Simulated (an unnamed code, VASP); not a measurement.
# Cross-check of SnO2 between VASP and the unnamed code, part 3 of 3

Aim: how closely do two programs agree when they are given the same cell, functional and k mesh? The cell is taken from a series of runs on this material, whose earlier steps may have relaxed, scaled, displaced or heated it; both programs get it as it stands.

VASP 6.6.1 and the unnamed code.

So far: Starting point; VASP: zone-centre phonons, PBEsol.

## (3) the unnamed code: zone-centre phonons, PBEsol

Level of this step: the unnamed code beside VASP: Kohn-Sham DFT, plane waves, PBEsol (unnamed code).

The unnamed code runs on its PAW soft_1 files.

The same cell, functional and mesh now go to the unnamed code.

input.yaml

```yaml
crystal:
  lattice:
    - [3.1914188699, 0.0, 0.0]
    - [-1.595709435, 2.7638498155, 0.0]
    - [0.0, 0.0, 12.5846724501]
  atoms:
    - { symbol: Sn, position: [0.0, 0.0, 0.5] }
    - { symbol: Sn, position: [0.0, 0.0, 0.0] }
    - { symbol: O, position: [0.6666666667, 0.3333333333, 0.4201144334] }
    - { symbol: O, position: [0.6666666667, 0.3333333333, 0.0798855666] }
    - { symbol: O, position: [0.3333333333, 0.6666666667, 0.5798855666] }
    - { symbol: O, position: [0.3333333333, 0.6666666667, 0.9201144334] }
kpoints:
  mp_grid: { grid: [9, 9, 2] }
hamiltonian:
  xc: pbesol
  pseudopotentials: { kind: paw, paw: { folder: soft_1 }, xc_functional: pbe }
scf:
  occupations: { method: fixed }
output:
  eigenvalues: true
basis:
  ecutwfc: 600.0
phonons:
  method: dfpt
  dielectric: true
  rigid_motions: translations
```

Run with:

```
$ dft run input.yaml --threads 4 --pin off --max-ram 16384MiB --backend cpu --events-out ev --progress --plain --runs-dir out
```

Numbers of over 12 decimals in the logs are rounded to 6 here.

The log of the run:

```text
Engine: dft, aarch64-unknown-linux-gnu
Pseudopotentials: kind: paw
Pseudopotential: Sn, paw, valence charge 14, recommended cutoff 420 eV (normal), soft_1/Sn.paw
Pseudopotential: O, paw, valence charge 6, recommended cutoff 420 eV (normal), soft_1/O.paw
Functional definition: PBEsol
  exchange = pbesol_x
  correlation = pbesol_c
Crystal: 6 atoms, lattice volume = 111.004 Å³
Basis set: ecut = 600 eV, 3747 PW (Γ), exchange–correlation on 54×54×216 points (8 copies of the dense FFT grid, shifted against one another)
Bands: 32, of which v1, the nominal top of the filled ones, is band 26 counted from 1 (25 counted from 0)
Symmetry: 24 space group operations
k-points: 50 of 162 (irreducible under 2 space group operations, time reversal used)
Non-local potential: Sn, projectors of the file, l = 0: 2, l = 1: 2, l = 2: 2, l = 3: 1
Non-local potential: O, projectors of the file, l = 0: 2, l = 1: 2, l = 2: 1
PAW form: soft (Blöchl's): semilocal exchange-correlation on the pseudo side does not see the compensation charge
PAW frozen core: Sn, regenerated for the run's functional, and the local potential with it (the file was generated under x = pbe(κ = 0.804, μ = 0.219515), c = pbe(β = 0.066725))
PAW frozen core: O, regenerated for the run's functional, and the local potential with it (the file was generated under x = pbe(κ = 0.804, μ = 0.219515), c = pbe(β = 0.066725))
PAW one-centre angular grid: Sn, 590 points (default); XC on 64 Gauss nodes
PAW one-centre angular grid: O, 110 points (default); XC on 64 Gauss nodes
Initial density: superposition of atomic densities (chi_scale 0.1, normalization cell, long waves kept (reshape's long-wave potential 0.26 eV rms))
Initial wavefunctions: pseudopotential atomic-orbital guess
Functional: x = pbesol(κ = 0.804, μ = 0.123457), c = pbesol(β = 0.046)
SCF iter   1: F=—  HF=-14142.851194 eV  |F-HF|=—  |Δ(HF+E_count)|=         —  Δρ=5.15e-2  dr2=2.51e0  ethr=3.10e-3  ⟨swp⟩=4.2  Hψ=6483  notcnv=0  defer=199
preconditioner: auto → Resta (q_TF=auto, 2.404 Å⁻¹)  ε∞=2.7  [insulator: Δε(μ)=2.868 eV  Ē_g=19.272 eV  n_scr=26 (ndim 8)  ℏωp=25.4 eV  f_vac=0.306  ε∞_Penn≈2.7]
SCF iter   2: F=—  HF=-14142.289727 eV  |F-HF|=—  |Δ(HF+E_count)|=   5.61e-1  Δρ=2.63e-2  dr2=5.79e-1  ethr=3.10e-3  ⟨swp⟩=3.0  Hψ=3414  notcnv=0  defer=200
SCF iter   3: F=—  HF=-14142.178621 eV  |F-HF|=—  |Δ(HF+E_count)|=   1.11e-1  Δρ=8.21e-3  dr2=9.11e-2  ethr=1.11e-3  ⟨swp⟩=2.4  Hψ=2471  notcnv=0  defer=200
SCF iter   4: F=—  HF=-14142.165385 eV  |F-HF|=—  |Δ(HF+E_count)|=   1.32e-2  Δρ=2.40e-3  dr2=5.26e-3  ethr=1.75e-4  ⟨swp⟩=2.4  Hψ=2281  notcnv=0  defer=200
SCF iter   5: F=—  HF=-14142.169597 eV  |F-HF|=—  |Δ(HF+E_count)|=   4.21e-3  Δρ=6.68e-4  dr2=6.71e-4  ethr=1.01e-5  ⟨swp⟩=2.5  Hψ=2175  notcnv=0  defer=200
SCF iter   6: F=—  HF=-14142.170920 eV  |F-HF|=—  |Δ(HF+E_count)|=   1.32e-3  Δρ=1.04e-4  dr2=1.88e-5  ethr=1.29e-6  ⟨swp⟩=2.4  Hψ=2471  notcnv=0  defer=200
SCF iter   7: F=—  HF=-14142.170982 eV  |F-HF|=—  |Δ(HF+E_count)|=   6.17e-5  Δρ=2.79e-5  dr2=1.06e-6  ethr=3.62e-8  ⟨swp⟩=3.2  Hψ=2906  notcnv=0  defer=198
SCF iter   8: F=—  HF=-14142.171060 eV  |F-HF|=—  |Δ(HF+E_count)|=   7.81e-5  Δρ=4.66e-6  dr2=2.35e-8  ethr=2.04e-9  ⟨swp⟩=3.1  Hψ=2888  notcnv=0  defer=181
SCF iter   9: F=—  HF=-14142.171060 eV  |F-HF|=—  |Δ(HF+E_count)|=   4.83e-8  Δρ=6.63e-7  dr2=6.37e-10  ethr=4.53e-11  ⟨swp⟩=2.5  Hψ=2947  notcnv=0  defer=181
SCF iter  10: F=-14142.171060 eV  HF=-14142.171060 eV  |F-HF|=8.73e-11  |Δ(HF+E_count)|=   2.14e-9  Δρ=1.26e-7  dr2=1.77e-11  ethr=1.00e-12  ⟨swp⟩=17.3  Hψ=12609  notcnv=0
SCF 1 converged in 10 iterations: F = -14142.171060 eV  dr2 = 1.77e-11
  greatest PAW one-centre occupation: 0.996 electrons in one spin orbital (limit 2), on the Sn atom at site 1 (counted from 0), in its partial waves of l = 2
NSCF: frozen V_eff on 4 k-points
DFPT response loops at Γ: preconditioner auto → none (the input reference at scf.mixing.eps_inf says where Resta's filter doesn't serve); β = 0.50; Broyden in place of MSR1
── the response to a field inside a basis, on 10×10×2 k-points: an SCF that follows is theirs, and a resumed run solves both again ──
Bands: 27, of which v1, the nominal top of the filled ones, is band 26 counted from 1 (25 counted from 0)
k-points: 30 of 200 (irreducible under 8 space group operations)
Initial density: handed on by an earlier stage of this run
Initial wavefunctions: pseudopotential atomic-orbital guess (no wavefunctions were taken with the density)
Eigensolver: Dense (30 Hₖ)
SCF iter   1: F=—  HF=-14142.130150 eV  |F-HF|=—  |Δ(HF+E_count)|=         —  Δρ=1.97e-4  dr2=7.29e-6  ethr=1.00e-1
preconditioner: auto → Resta (q_TF=auto, 2.404 Å⁻¹)  ε∞=3.4  [insulator: Δε(μ)=2.813 eV  Ē_g=16.358 eV  n_scr=26 (ndim 8)  ℏωp=25.4 eV  f_vac=0.347  ε∞_Penn≈3.4]
SCF iter   2: F=—  HF=-14142.130157 eV  |F-HF|=—  |Δ(HF+E_count)|=   7.77e-6  Δρ=1.04e-4  dr2=2.21e-6  ethr=1.40e-8
SCF iter   3: F=-14142.130161 eV  HF=-14142.130161 eV  |F-HF|=2.28e-8  |Δ(HF+E_count)|=   3.52e-6  Δρ=9.14e-6  dr2=6.33e-8  ethr=4.25e-9
SCF 1 converged in 3 iterations: F = -14142.130161 eV  dr2 = 6.33e-8
DFPT response loops at Γ: mixed as the last ones told, above
SCF converged after 10 iterations
Free energy (F): -14142.171060 eV
Harris-Foulkes:  -14142.171060 eV  (|F-HF|=8.73e-11)
Internal energy: -14142.171060 eV  (E = F + TS)
E sigma→0 (E₀):  -14142.171060 eV
Fermi energy:    2.756276 eV
--- Per-component energies (eV) ---
  E_band       = -431.649205
  E_kinetic    = 1012.363933
  E_local      = -6918.841627  (includes V_loc(G=0)·N_el)
  E_nonlocal   = 505.318784
  E_hartree    = 3160.506468
  E_xc         = -530.290693
  E_vxc        = -521.784231  (∫ρ·V_xc dr)
  E_paw        = -9226.767815  (= ΣΔE_a)
  E_vpaw       = -829.719865  (= ΣTr[D̂ρ^β])
  E_aug_tail   = 0.000832  (compensation charges beyond the density's cutoff)
  E_ewald      = -2145.171773
  E_core_change = 0.710831  (= ΣΔE_core)
  E_smearing   = -0.000000  (= −TS)
  E_closure    = 0.000000  (closes the sum)
  Σ components = -14142.171060   (vs F -14142.171060, Δ=0.00e0)
--- Band table (eV; the first three rows and the last of 50) ---
  k-point 0: bands = [... 22 lower, 2.0340, 2.0360, 2.0360, 2.2012, 5.3864, 5.6748, 8.4865, 8.6453, ... 2 higher]
  k-point 1: bands = [... 22 lower, 2.0350, 2.0350, 2.1155, 2.1155, 5.5293, 5.5293, 8.5692, 8.5692, ... 2 higher]
  k-point 2: bands = [... 22 lower, 2.1616, 2.1638, 2.3505, 2.4603, 6.0080, 6.2481, 8.9068, 9.1131, ... 2 higher]
  k-point 49: bands = [... 22 lower, 2.1768, 2.1768, 2.7258, 2.7258, 8.6685, 8.6685, 11.4050, 11.4050, ... 2 higher]
--- Phonons (Γ-DFPT): 4 representative perturbations + reference, on 50 of 162 k-points (Σ response iterations 15) ---
  k mesh reduced under 2 symmetry operations, with k and −k counted as one. Each operation leaves every solved perturbation unchanged. A smaller set is not considered because the run solves the response to a homogeneous field
  ASR residual: 2.365e-4 → 0.000e0 eV/Å²; symmetrization residual: 1.973e-6 eV/Å²
  ASR residual per site (eV/Å²): 1.35e-5 1.35e-5 2.36e-4 2.36e-4 2.36e-4 2.36e-4
  Γ frequencies (cm⁻¹): -4.39 -4.39 0.00 0.00 0.00 5.82 398.94 398.94 399.01 399.01 443.69 443.69 443.75 443.75 485.89 485.89 503.91 538.54
  ε∞ (high-frequency dielectric tensor):
        3.585744     0.000000     0.000000
        0.000000     3.585744    -0.000000
        0.000000    -0.000000     1.906627
  softest optical mode at Γ: -4.39 cm⁻¹; the repairs (sum rule, projections) moved no ω² at Γ by more than (2.15 cm⁻¹)²
  Born effective charges Z* (e; rows j = field, columns β = displacement):
    site 0:
         4.50028    0.00000   -0.00000
         0.00000    4.50028    0.00000
        -0.00000    0.00000    1.39610
    site 1:
         4.50028    0.00000    0.00000
         0.00000    4.50028   -0.00000
         0.00000   -0.00000    1.39610
    site 2:
        -2.25014   -0.00000   -0.00000
        -0.00000   -2.25014    0.00000
        -0.00000   -0.00000   -0.69805
    site 3:
        -2.25014    0.00000    0.00000
        -0.00000   -2.25014   -0.00000
        -0.00000    0.00000   -0.69805
    site 4:
        -2.25014   -0.00000   -0.00000
        -0.00000   -2.25014    0.00000
        -0.00000   -0.00000   -0.69805
    site 5:
        -2.25014   -0.00000    0.00000
        -0.00000   -2.25014   -0.00000
        -0.00000    0.00000   -0.69805
  Z* charge neutrality: 6.811e-3 e pre-enforcement
  solved inside a basis spanned on kpoints, on 10×10×2 k-points, its susceptibility summed on 14×14×4: ε∞ is read to err by 1.1e-2, Z* by 1.7e-2 e (field_mesh: kpoints solves on kpoints); Z* is corrected for what the basis lacks
  optical modes at Γ without the LO–TO term, one row a degenerate level:
      ω (cm⁻¹)  modes    IR ((D/Å)²/amu)
         -4.39      2             0.0000
          5.82      1             0.0000
        398.94      2             0.0000
[...]
optical modes at Γ + LO–TO along q̂ = [1.0000, 0.0000, 0.0000]:
      ω (cm⁻¹)  modes    IR ((D/Å)²/amu)
[...]
optical modes at Γ + LO–TO along q̂ = [0.0000, 1.0000, 0.0000]:
      ω (cm⁻¹)  modes    IR ((D/Å)²/amu)
[...]
optical modes at Γ + LO–TO along q̂ = [0.0000, 0.0000, 1.0000]:
      ω (cm⁻¹)  modes    IR ((D/Å)²/amu)
[...]
398.94      2             0.0000
        399.01      2            74.1528
        443.69      2             0.0000
        443.75      2             0.0000
        485.89      1             0.0000
        485.89      1             0.0000
        538.41      1             3.5682
        538.54      1             0.0000
```

Elapsed: 1.8 min, on 4 threads of Arm Neoverse V1, shared host; peak memory 1.5 GiB.

The column dr2 measures how far the density is from self-consistency, as an energy; F and HF (Harris–Foulkes) agree once it is small.

## (4) Differences

Known differences besides the potentials themselves: fixed occupations in the unnamed code, narrow Gaussian smearing in VASP; VASP's response is taken on the typed mesh, the unnamed code refines its own for the field response alone; the unnamed code makes its cores anew for this functional, VASP keeps those of its PBE data sets. Total energies have different zeros and are not compared.

Both answers:

| quantity | unnamed code | VASP | difference |
| --- | --- | --- | --- |
| ε∞ xx | 3.59 | 3.51 | +2.17 % |
| ε∞ yy | 3.59 | 3.51 | +2.17 % |
| ε∞ zz | 1.91 | 1.90 | +0.30 % |
| Born charge of Sn1 (mean of the diagonal) (e) | 3.47 | 3.43 | +0.04 |
| Born charge of O3 (mean of the diagonal) (e) | -1.73 | -1.71 | -0.02 |

Zone-centre modes by rising frequency (cm⁻¹; imaginary ones negative):

```
program                                                                                                               modes
 unnamed  -4.4, -4.4, 0.0, 0.0, 0.0, 5.8, 398.9, 398.9, 399.0, 399.0, 443.7, 443.7, 443.8, 443.8, 485.9, 485.9, 503.9, 538.5
   VASP  -8.3, -0.1, 0.0, 0.0, 4.5, 4.5, 404.6, 404.6, 404.7, 404.7, 447.9, 447.9, 453.7, 453.7, 486.6, 492.1, 505.8, 541.5
```

The two lists differ in the order or number of single and degenerate modes, so they aren't paired one by one; the r.m.s. figure in the results sets the two lists side by side in order.

## (5) What came out

| Quantity | Value |
| --- | --- |
| r.m.s. difference of the optical zone-centre modes, each program's sorted by frequency (zone-centre phonons, PBEsol) | 5.8 cm⁻¹ |
| difference in ε∞ xx (zone-centre phonons, PBEsol) | +2.2 % |

The r.m.s. difference of the optical zone-centre modes, each program's sorted by frequency is 5.8 cm⁻¹ (zone-centre phonons, PBEsol). Among the rows given in per cent, the largest difference of the zone-centre phonons, PBEsol pair is in ε∞ xx, +2.2 %. 2 further pairs of this series are not shown here. Such differences can come from data sets, numerical settings and the points named under the comparisons, not from the functional's error against experiment.

[Lines on the potential files, build, host, timing and source positions are cut from VASP's logs without a mark.]

[Logs are printed without paths, hosts, clocks, repeated set-up lines and the standing remarks that a program may print on its own settings, such as how far it seeks lower states.]

[Hosts, paths, dates, database ids (printed as entryN), source tags and the programs' standing remarks are cut or masked in the printed files.]

[VASP runs that did not converge can be left out without a line of their own.]
